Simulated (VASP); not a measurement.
# In16B (a cell with a defect) in VASP: notebook

Runs on In16B (a cell with a defect). Level: PBEsol. Tasks: single point.

Everything below comes from runs of VASP 6.6.1. Logs are shortened: lines on timing, memory, paths and dates and some standing lists are left out, and cuts for length are marked.

## Step 1: The cell of the first run

The cell holds a defect, 17 atoms: a = 7.452 Å, b = 7.452 Å, c = 7.452 Å, α = 90.00°, β = 90.00°, γ = 90.00°.

## Step 2: Single point, PBEsol

File INCAR:

```
SYSTEM = In16B
ALGO     = Normal         ! electronic algorithm
EDIFF    = 1E-6           ! SCF threshold, eV
ENCUT    = 520            ! plane-wave cutoff, eV
GGA      = PS             ! functional
ISIF     = 2              ! what is computed and relaxed
ISMEAR   = 0              ! smearing method
LASPH    = .True.         ! aspherical terms in the spheres
LCHARG   = .False.        ! write CHGCAR
LREAL    = Auto         
LWAVE    = .False.        ! write WAVECAR
NBANDS   = 120            ! bands
NELM     = 80             ! most SCF steps
PREC     = Accurate       ! precision mode
SIGMA    = 0.1            ! smearing width, eV
```

File KPOINTS:

```
k-points
0
Gamma
  3 3 3
  0 0 0
```

File POSCAR:

```
In16B
1.0
    7.4517846848      0.0000000000      0.0000000000
    0.0000000000      7.4517846848      0.0000000000
    0.0000000000      0.0000000000      7.4517846848
In B
16 1
Direct
   -0.0557560393      0.0443352853     -0.0158685476
    0.5554085598     -0.0450336415     -0.0146022738
   -0.0234319706      0.4744510409      0.0198098853
    0.0156749027      0.0281664070      0.5189927197
    0.2788580304      0.2280157133      0.2199525442
    0.5235105636      0.5254105111      0.0205429983
    0.4846476586     -0.0281152783      0.5182871169
    0.7125892957      0.2378473178      0.2776677115
    0.0236819779      0.4605798671      0.4778582783
    0.2209103013      0.7717737754      0.2199597908
    0.2855097255      0.2735972772      0.7634400671
    0.4765389971      0.5391401080      0.4768752923
    0.7879956612      0.7620174549      0.2780419843
    0.7153864779      0.2769077593      0.7226754701
    0.2148967083      0.7264653005      0.7635658088
    0.7839406595      0.7233051179      0.7225499968
    0.2499770295      0.0002012941     -0.0549103359
```

Potentials or basis: VASP PAW PBE potentials, release 64 (In_d, B).

Started as:

```bash
cat potpaw_PBE.64/In_d/POTCAR potpaw_PBE.64/B/POTCAR > POTCAR
mpirun -np 1 vasp_std > vasp.out
```

OUTCAR:

```text
SYSTEM = In16B
   EDIFF = 1E-6
   ENCUT = 520
   GGA = PS
   ISIF = 2
   ISMEAR = 0
   LASPH = .True.
   LREAL = Auto
   NELM = 80
   PREC = Accurate

 ion  position               nearest neighbor table
   1  0.944  0.044  0.984-  17 2.32   2 2.97  14 3.12   8 3.14   3 3.23  13 3.25  16 3.31   5 3.34
                            10 3.39  11 3.48   4 3.51  15 3.52   4 4.02
   2  0.555  0.955  0.985-  17 2.32   1 2.97  16 3.12  13 3.13   6 3.22   8 3.25  14 3.32  10 3.34
                             5 3.38  15 3.47   7 3.52  11 3.52   7 4.01
   3  0.977  0.474  0.020-  13 3.20  15 3.21   1 3.23  16 3.23  10 3.23   8 3.27   5 3.27  14 3.30
                            11 3.35   6 3.40   9 3.43
   4  0.016  0.028  0.519-  13 3.17  16 3.23   9 3.24  15 3.25  11 3.27  14 3.28   8 3.28  10 3.31
                             5 3.32   1 3.51   7 3.52   7 3.98   1 4.02
   5  0.279  0.228  0.220-  17 2.67   9 3.21   6 3.23   8 3.26   3 3.27   7 3.31   4 3.32   1 3.34
                            12 3.35   2 3.38  11 3.42  10 3.43
   6  0.524  0.525  0.021-   8 3.20  11 3.22   2 3.22  14 3.22   5 3.23  10 3.27  13 3.27  16 3.30
                            15 3.35   3 3.40  12 3.42
   7  0.485  0.972  0.518-   8 3.17  14 3.23  12 3.24  11 3.25  16 3.27  15 3.28  13 3.28   5 3.31
                            10 3.32   4 3.52   2 3.52   4 3.98   2 4.01
   8  0.713  0.238  0.278-   1 3.14   7 3.17   6 3.20  12 3.22   9 3.22   2 3.25   5 3.26   3 3.27
                             4 3.28  14 3.33  13 3.59  13 3.95
   9  0.024  0.461  0.478-  11 3.21   5 3.21  13 3.22  16 3.22   8 3.22  14 3.24   4 3.24  15 3.24
                            10 3.35  12 3.43   3 3.43
  10  0.221  0.772  0.220-  17 2.67  12 3.21   3 3.23  13 3.26   6 3.27   4 3.31   7 3.32   2 3.34
                             9 3.35   1 3.39  15 3.42   5 3.43
  11  0.286  0.274  0.763-  17 2.46   9 3.21   6 3.22  14 3.22  12 3.24   7 3.25   4 3.27   3 3.35
                            15 3.42   5 3.42   1 3.48   2 3.52
  12  0.477  0.539  0.477-  10 3.21  15 3.21   8 3.22  13 3.22  14 3.22  16 3.24   7 3.24  11 3.24
                             5 3.35   6 3.42   9 3.43
  13  0.788  0.762  0.278-   2 3.13   4 3.17   3 3.20  12 3.22   9 3.22   1 3.25  10 3.26   6 3.27
                             7 3.28  16 3.33   8 3.59   8 3.95
  14  0.715  0.277  0.723-   1 3.12  12 3.22  11 3.22   6 3.22   7 3.23   9 3.24   4 3.28   3 3.30
                             2 3.32   8 3.33  16 3.37
  15  0.215  0.726  0.764-  17 2.46  12 3.21   3 3.21  16 3.23   9 3.24   4 3.25   7 3.28   6 3.35
                            11 3.42  10 3.42   2 3.47   1 3.52
  16  0.784  0.723  0.723-   2 3.12   9 3.22   3 3.23  15 3.23   4 3.23  12 3.24   7 3.27   6 3.30
                             1 3.31  13 3.33  14 3.37
  17  0.250  0.000  0.945-   1 2.32   2 2.32  11 2.46  15 2.46   5 2.67  10 2.67

  LATTYP: Found a simple cubic cell.
 ALAT       =     7.4517846848

  Lattice vectors:

 A1 = (   7.4517846848,   0.0000000000,   0.0000000000)
 A2 = (   0.0000000000,   7.4517846848,   0.0000000000)
 A3 = (   0.0000000000,   0.0000000000,   7.4517846848)

Analysis of symmetry for initial positions (statically):
=====================================================================
[... 160 lines left out ...]
   IALGO  =     38    algorithm
   IMIX   =      4    mixing-type and parameters
     AMIX     =   0.40;   BMIX     =  1.00
     AMIX_MAG =   1.60;   BMIX_MAG =  1.00
  volume/ion in A,a.u.               =      24.34       164.26
  Fermi-wavevector in a.u.,A,eV,Ry     =   1.307902  2.471577 23.274246  1.710609
  Thomas-Fermi vector in A             =   2.438606
   LORBIT       =      0    0 simple, 1 ext, 2 COOP (PROOUT), +10 PAW based schemes
   GGA     = PS    functional components
   LHFCALC =     F    Hartree Fock is set to
   AEXX    =    0.0000 exact exchange contribution
   IVDW    =     0    specifies the selected vdW correction
   LEPSILON=     F    determine dielectric tensor
   LRPA    =     F    only Hartree local field effects (RPA)
 non-spin polarized calculation
 Gauss-broadening in eV      SIGMA  =   0.10
  energy-cutoff  :      520.00
  volume of cell :      413.79
 maximum number of plane-waves:     11161
   NGX = 27   NGY = 27   NGZ = 27

 number of electron     211.0000001 magnetization

 Free energy of the ion-electron system (eV)
  ---------------------------------------------------
  ext. energy  EPLUGINS =         0.00000000
  ---------------------------------------------------
  free energy    TOTEN  =       -52.62686871 eV

  energy without entropy =      -52.60683397  energy(sigma->0) =      -52.61685134

 E-fermi :   7.5613     XC(G=0): -10.5659

 val. band max:        7.5389828247   @ k =   0.0000   0.0000   0.0000
 cond. band min:       7.6327531565   @ k =   0.0000   0.0000   0.0000
 fundamental gap:      0.0937703318
 Fermi energy:         7.5612578359

 k-point     1 :       0.0000    0.0000    0.0000
  band No.  band energies     occupation
      1      -7.2202      2.00000
      2      -7.0993      2.00000
      3      -7.0939      2.00000
      4      -7.0925      2.00000
      5      -7.0629      2.00000
      6      -7.0477      2.00000
[... 1669 lines left out ...]
    116       9.2634      0.00000
    117      10.1586      0.00000
 [bands above 117 left out]

------------------------ aborting loop because EDIFF is reached ----------------------------------------

  FORCE on cell =-STRESS in cart. coord.  units (eV):
  Direction    XX          YY          ZZ          XY          YZ          ZX
  --------------------------------------------------------------------------------------
  -------------------------------------------------------------------------------------
  Total        2.7163232      0.6948487      1.3758831      0.5837328      0.0068732     -0.0196872
  in kB       10.5174665      2.6904191      5.3273500      2.2601840      0.0266127     -0.0762277
  external PRESSURE =       6.1784119 kB  Pullay stress =       0.0000000 kB

 VOLUME and BASIS-vectors are now :
 -----------------------------------------------------------------------------
  energy-cutoff  :      520.00
  volume of cell :      413.79
      direct lattice vectors                 reciprocal lattice vectors
     7.451784685  0.000000000  0.000000000     0.134196041  0.000000000  0.000000000
     0.000000000  7.451784685  0.000000000     0.000000000  0.134196041  0.000000000
     0.000000000  0.000000000  7.451784685     0.000000000  0.000000000  0.134196041

 POSITION                                       TOTAL-FORCE (eV/Angst)
 -----------------------------------------------------------------------------------
      7.03630      0.33038      7.33354        -0.030508      0.038766     -0.020310
      4.13878      7.11620      7.34297         0.035420     -0.031534     -0.030973
      7.27717      3.53551      0.14762         0.011422     -0.001906     -0.005364
      0.11681      0.20989      3.86742        -0.028841      0.009016     -0.023559
      2.07799      1.69912      1.63904        -0.010061     -0.016416     -0.029592
      3.90109      3.91525      0.15308        -0.018330      0.008515     -0.016133
[... 9 lines left out ...]
      5.84176      5.38991      5.38429         0.001960     -0.018019     -0.022955
      1.86277      0.00150      7.04260         0.000263     -0.001160      0.217690
 -----------------------------------------------------------------------------------
    total drift:                               -0.001320      0.020006     -0.022436

  FREE ENERGIE OF THE ION-ELECTRON SYSTEM (eV)
  ---------------------------------------------------
  free  energy   TOTEN  =       -52.6268687079 eV

  energy  without entropy=      -52.6068339733  energy(sigma->0) =      -52.61685134
```

OSZICAR:

```text
N       E                     dE             d eps       ncg     rms          rms(c)
DAV:   1     0.263439546146E+04    0.26344E+04   -0.94642E+04  3360   0.248E+03
DAV:   2     0.395427215350E+03   -0.22390E+04   -0.22149E+04  3360   0.678E+02
DAV:   3    -0.155209447790E+02   -0.41095E+03   -0.39939E+03  3376   0.274E+02
DAV:   4    -0.529436284969E+02   -0.37423E+02   -0.36078E+02  3920   0.841E+01
DAV:   5    -0.544801415070E+02   -0.15365E+01   -0.15166E+01  4248   0.155E+01    0.139E+01
DAV:   6    -0.525865218568E+02    0.18936E+01   -0.59086E+00  4400   0.140E+01    0.629E+00
DAV:   7    -0.526409560050E+02   -0.54434E-01   -0.30335E+00  3856   0.156E+01    0.262E+00
DAV:   8    -0.526325559285E+02    0.84001E-02   -0.61231E-01  4376   0.670E+00    0.161E+00
DAV:   9    -0.526312513165E+02    0.13046E-02   -0.92542E-02  4296   0.177E+00    0.108E+00
DAV:  10    -0.526276754223E+02    0.35759E-02   -0.21621E-02  4056   0.166E+00    0.285E-01
DAV:  11    -0.526273619472E+02    0.31348E-03   -0.72003E-03  4296   0.911E-01    0.187E-01
DAV:  12    -0.526269010252E+02    0.46092E-03   -0.18916E-03  4664   0.271E-01    0.731E-02
DAV:  13    -0.526268629510E+02    0.38074E-04   -0.48908E-04  3944   0.176E-01    0.494E-02
DAV:  14    -0.526268751833E+02   -0.12232E-04   -0.15196E-04  4232   0.121E-01    0.232E-02
DAV:  15    -0.526268776178E+02   -0.24345E-05   -0.23376E-05  4960   0.456E-02    0.225E-02
DAV:  16    -0.526268690053E+02    0.86125E-05   -0.14823E-05  3984   0.282E-02    0.385E-03
DAV:  17    -0.526268687079E+02    0.29743E-06   -0.94474E-07  2040   0.733E-03
   1 F= -.52626869E+02 E0= -.52616851E+02  d E =-.200347E-01
```

Wall time 16 min (1 thread of Intel Xeon Platinum 8488C (Sapphire Rapids), shared host); peak memory 0.67 GiB.

What came out:

- Free energy: -52.6269 eV
- Pressure: 0.6 GPa
- Largest force: 0.218 eV/Å
- Band gap on the k mesh: zero (an odd number of electrons rules out a gap without spin polarisation)

Forces on the atoms (eV/Å):
```
In  -0.031  0.039 -0.020
In   0.035 -0.032 -0.031
In   0.011 -0.002 -0.005
In  -0.029  0.009 -0.024
In  -0.010 -0.016 -0.030
In  -0.018  0.009 -0.016
In   0.020 -0.018 -0.026
In   0.033  0.011 -0.014
In   0.028 -0.034  0.000
In   0.000  0.013 -0.030
In  -0.031 -0.038  0.020
In  -0.029  0.034  0.012
In  -0.017 -0.009 -0.015
In  -0.006  0.017 -0.025
In   0.040  0.038  0.010
In   0.002 -0.018 -0.023
B    0.000 -0.001  0.218
```

Levels at points of the mesh, in eV from the Fermi level:
```csv
k point,band 102,band 103,band 104,band 105,band 106,band 107,band 108,band 109,band 110,band 111
"(0.00, 0.00, 0.00)",-0.72,-0.68,-0.63,-0.16,-0.02,0.07,0.97,1.09,1.19,1.21
```

Caveat: the PAW data sets were made with another functional, which shifts forces and pressure a little; spin-orbit coupling is left out, which moves the levels of the heavy elements.

## Step 3: Single point, PBEsol

File INCAR:

```
SYSTEM = In16B
PREC = Accurate ; ENCUT = 520
EDIFF = 1E-6 ; ISMEAR = 0
SIGMA = 0.1 ; LREAL = Auto
LASPH = .True. ; NELM = 100
ALGO = Normal ; ISIF = 2
LWAVE = .False. ; LCHARG = .False.
GGA = PS ; NBANDS = 120
```

File KPOINTS:

```
Automatic mesh
0
Gamma
  3 3 3
  0 0 0
```

File POSCAR:

```
In16B
1.0
    7.4517846848      0.0000000000      0.0000000000
    0.0000000000      7.4517846848      0.0000000000
    0.0000000000      0.0000000000      7.4517846848
In B
16 1
Direct
    0.0011756915      0.0309211833     -0.0213360969
    0.4983748400     -0.0319739512     -0.0215453085
   -0.0235691190      0.4622201453      0.0332696140
    0.0135338049      0.0341471219      0.5198755954
    0.2784723510      0.2425177426      0.2416351352
    0.5237089053      0.5387601990      0.0333839490
    0.4864794346     -0.0329027220      0.5202826120
    0.7094150225      0.2191313986      0.2607674647
   -0.0015494275      0.4659187224      0.4752182396
    0.2214065583      0.7574190934      0.2425837670
    0.2992036263      0.3079286503      0.7671956775
    0.5014503449      0.5326817894      0.4755362842
    0.7905895365      0.7807653128      0.2627188094
    0.7278336975      0.2678595913      0.7457897987
    0.2007653285      0.6917016819      0.7656922793
    0.7720985299      0.7320895907      0.7449430217
    0.2500068210     -0.0001446633     -0.2506877317
```

Potentials or basis: VASP PAW PBE potentials, release 64 (In_d, B).

Started as:

```bash
cat potpaw_PBE.64/In_d/POTCAR potpaw_PBE.64/B/POTCAR > POTCAR
mpirun -np 1 vasp_std > vasp.out
```

OUTCAR:

```text
SYSTEM = In16B
   PREC = Accurate
   ENCUT = 520
   EDIFF = 1E-6
   ISMEAR = 0
   LREAL = Auto
   LASPH = .True.
   NELM = 100
   ISIF = 2
   GGA = PS

 ion  position               nearest neighbor table
   1  0.001  0.031  0.979-  17 2.53  14 3.21  13 3.23   3 3.24   5 3.26  10 3.27  16 3.30   8 3.33
                            15 3.33  11 3.42   4 3.42   2 3.73   2 3.78
   2  0.498  0.968  0.978-  17 2.53  16 3.21   8 3.22   6 3.23  10 3.26   5 3.27  14 3.30  11 3.33
                            13 3.34   7 3.42  15 3.42   1 3.73   1 3.78
   3  0.976  0.462  0.033-  15 3.11   8 3.18  14 3.18   5 3.19  13 3.24   1 3.24  10 3.26   9 3.30
                            16 3.31  11 3.32   6 3.42
   4  0.014  0.034  0.520-  17 2.47  13 3.16  14 3.22   9 3.24   5 3.26   8 3.28  10 3.30  16 3.33
                             1 3.42  15 3.44  11 3.48   7 3.56   7 3.96
   5  0.278  0.243  0.242-   9 3.19   3 3.19   8 3.22  12 3.24   1 3.26   4 3.26   6 3.26   2 3.27
                             7 3.31  11 3.57  10 3.64  10 3.86  11 3.95
   6  0.524  0.539  0.033-  11 3.11  16 3.18  13 3.18  10 3.19   2 3.23   8 3.23   5 3.26  12 3.30
                            14 3.31  15 3.33   3 3.42
   7  0.486  0.967  0.520-  17 2.47   8 3.17  16 3.22  12 3.26  10 3.26  13 3.28   5 3.31  14 3.33
                             2 3.42  11 3.43  15 3.48   4 3.56   4 3.96
   8  0.709  0.219  0.261-   7 3.17   3 3.18   5 3.22   2 3.22  12 3.23   6 3.23   9 3.25   4 3.28
                            13 3.32   1 3.33  14 3.64  14 3.86
   9  0.998  0.466  0.475-  15 3.13   5 3.19  14 3.21  13 3.23   4 3.24  10 3.24   8 3.25  16 3.29
                             3 3.30  11 3.34  12 3.74  12 3.78
  10  0.221  0.757  0.243-   6 3.19  12 3.19  13 3.22   9 3.24   2 3.26   3 3.26   7 3.26   1 3.27
                             4 3.30  15 3.59   5 3.64   5 3.86  15 3.93
  11  0.299  0.308  0.767-  17 2.33  15 2.95   6 3.11  12 3.13  14 3.21   3 3.32   2 3.33   9 3.34
                             1 3.42   7 3.43   4 3.48   5 3.57   5 3.95
  12  0.501  0.533  0.476-  11 3.13  10 3.19  16 3.21   8 3.23   5 3.24  13 3.25   7 3.26  14 3.29
                             6 3.30  15 3.33   9 3.74   9 3.78
  13  0.791  0.781  0.263-   4 3.16   6 3.18  10 3.22   9 3.23   1 3.23   3 3.24  12 3.25   7 3.28
                             8 3.32   2 3.34  16 3.61  16 3.88
  14  0.728  0.268  0.746-   3 3.18   1 3.21   9 3.21  11 3.21   4 3.22  12 3.29   2 3.30   6 3.31
                             7 3.33  16 3.48   8 3.64   8 3.86  16 4.01
  15  0.201  0.692  0.766-  17 2.33  11 2.95   3 3.11   9 3.13  16 3.21   6 3.33  12 3.33   1 3.33
[... 195 lines left out ...]
   NGX = 27   NGY = 27   NGZ = 27

 number of electron     210.9999951 magnetization

 Free energy of the ion-electron system (eV)
  ---------------------------------------------------
  ext. energy  EPLUGINS =         0.00000000
  ---------------------------------------------------
  free energy    TOTEN  =       -52.70657955 eV

  energy without entropy =      -52.68190302  energy(sigma->0) =      -52.69424128

 E-fermi :   7.5510     XC(G=0): -10.5636

 val. band max:        7.5008206481   @ k =   0.0000   0.0000   0.0000
 cond. band min:       7.6313685841   @ k =   0.3333   0.3333   0.0000
 fundamental gap:      0.1305479360
 Fermi energy:         7.5509734685

 k-point     1 :       0.0000    0.0000    0.0000
  band No.  band energies     occupation
      1      -7.2302      2.00000
      2      -7.1094      2.00000
      3      -7.0996      2.00000
      4      -7.0939      2.00000
      5      -7.0633      2.00000
      6      -7.0576      2.00000
[... 1669 lines left out ...]
    116       9.2205      0.00000
    117      10.0680      0.00000
 [bands above 117 left out]

------------------------ aborting loop because EDIFF is reached ----------------------------------------

  FORCE on cell =-STRESS in cart. coord.  units (eV):
  Direction    XX          YY          ZZ          XY          YZ          ZX
  --------------------------------------------------------------------------------------
  -------------------------------------------------------------------------------------
  Total        1.1780056      2.3415093      1.4901329     -0.9377108      0.0159039      0.0068741
  in kB        4.5611783      9.0662058      5.7697193     -3.6307687      0.0615791      0.0266160
  external PRESSURE =       6.4657012 kB  Pullay stress =       0.0000000 kB

 VOLUME and BASIS-vectors are now :
 -----------------------------------------------------------------------------
  energy-cutoff  :      520.00
  volume of cell :      413.79
      direct lattice vectors                 reciprocal lattice vectors
     7.451784685  0.000000000  0.000000000     0.134196041  0.000000000  0.000000000
     0.000000000  7.451784685  0.000000000     0.000000000  0.134196041  0.000000000
     0.000000000  0.000000000  7.451784685     0.000000000  0.000000000  0.134196041

 POSITION                                       TOTAL-FORCE (eV/Angst)
 -----------------------------------------------------------------------------------
      0.00876      0.23042      7.29279         0.013256     -0.012826      0.006749
      3.71378      7.21352      7.29123        -0.007259      0.016530      0.007556
      7.27615      3.44436      0.24792        -0.033448     -0.012931     -0.021343
      0.10085      0.25446      3.87400         0.005716     -0.007893      0.025309
      2.07512      1.80719      1.80061         0.003917      0.025650     -0.000550
      3.90257      4.01472      0.24877         0.025070      0.009882     -0.012100
[... 9 lines left out ...]
      5.75351      5.45537      5.55116         0.012162      0.005604     -0.021211
      1.86300      7.45071      5.58371        -0.009387      0.000360      0.008176
 -----------------------------------------------------------------------------------
    total drift:                                0.008590     -0.009712     -0.071504

  FREE ENERGIE OF THE ION-ELECTRON SYSTEM (eV)
  ---------------------------------------------------
  free  energy   TOTEN  =       -52.7065795451 eV

  energy  without entropy=      -52.6819030208  energy(sigma->0) =      -52.69424128
```

Wall time 18 min (1 thread of Intel Xeon 8259CL, shared host); peak memory 0.68 GiB.

What came out:

```
Free energy            : -52.7066 eV
Pressure               : 0.6 GPa
Largest force          : 0.042 eV/Å
Band gap on the k mesh : zero (an odd number of electrons rules out a gap without spin polarisation)
```

Forces in eV/Å, atoms in the order of the input:
```
In   0.013 -0.013  0.007
In  -0.007  0.017  0.008
In  -0.033 -0.013 -0.021
In   0.006 -0.008  0.025
In   0.004  0.026 -0.001
In   0.025  0.010 -0.012
In   0.008  0.006  0.006
In  -0.001 -0.011  0.016
In  -0.010  0.017 -0.008
In   0.003 -0.023  0.014
In  -0.015  0.020  0.026
In   0.002 -0.002 -0.007
In   0.002 -0.003 -0.006
In  -0.010 -0.004 -0.033
In   0.012 -0.024 -0.002
In   0.012  0.006 -0.021
B   -0.009  0.000  0.008
```

Caveat: the PAW data sets were made with another functional, which shifts forces and pressure a little; spin-orbit coupling is left out, which moves the levels of the heavy elements.

The gap in the log of VASP goes by the Fermi energy; the results here count the filled bands.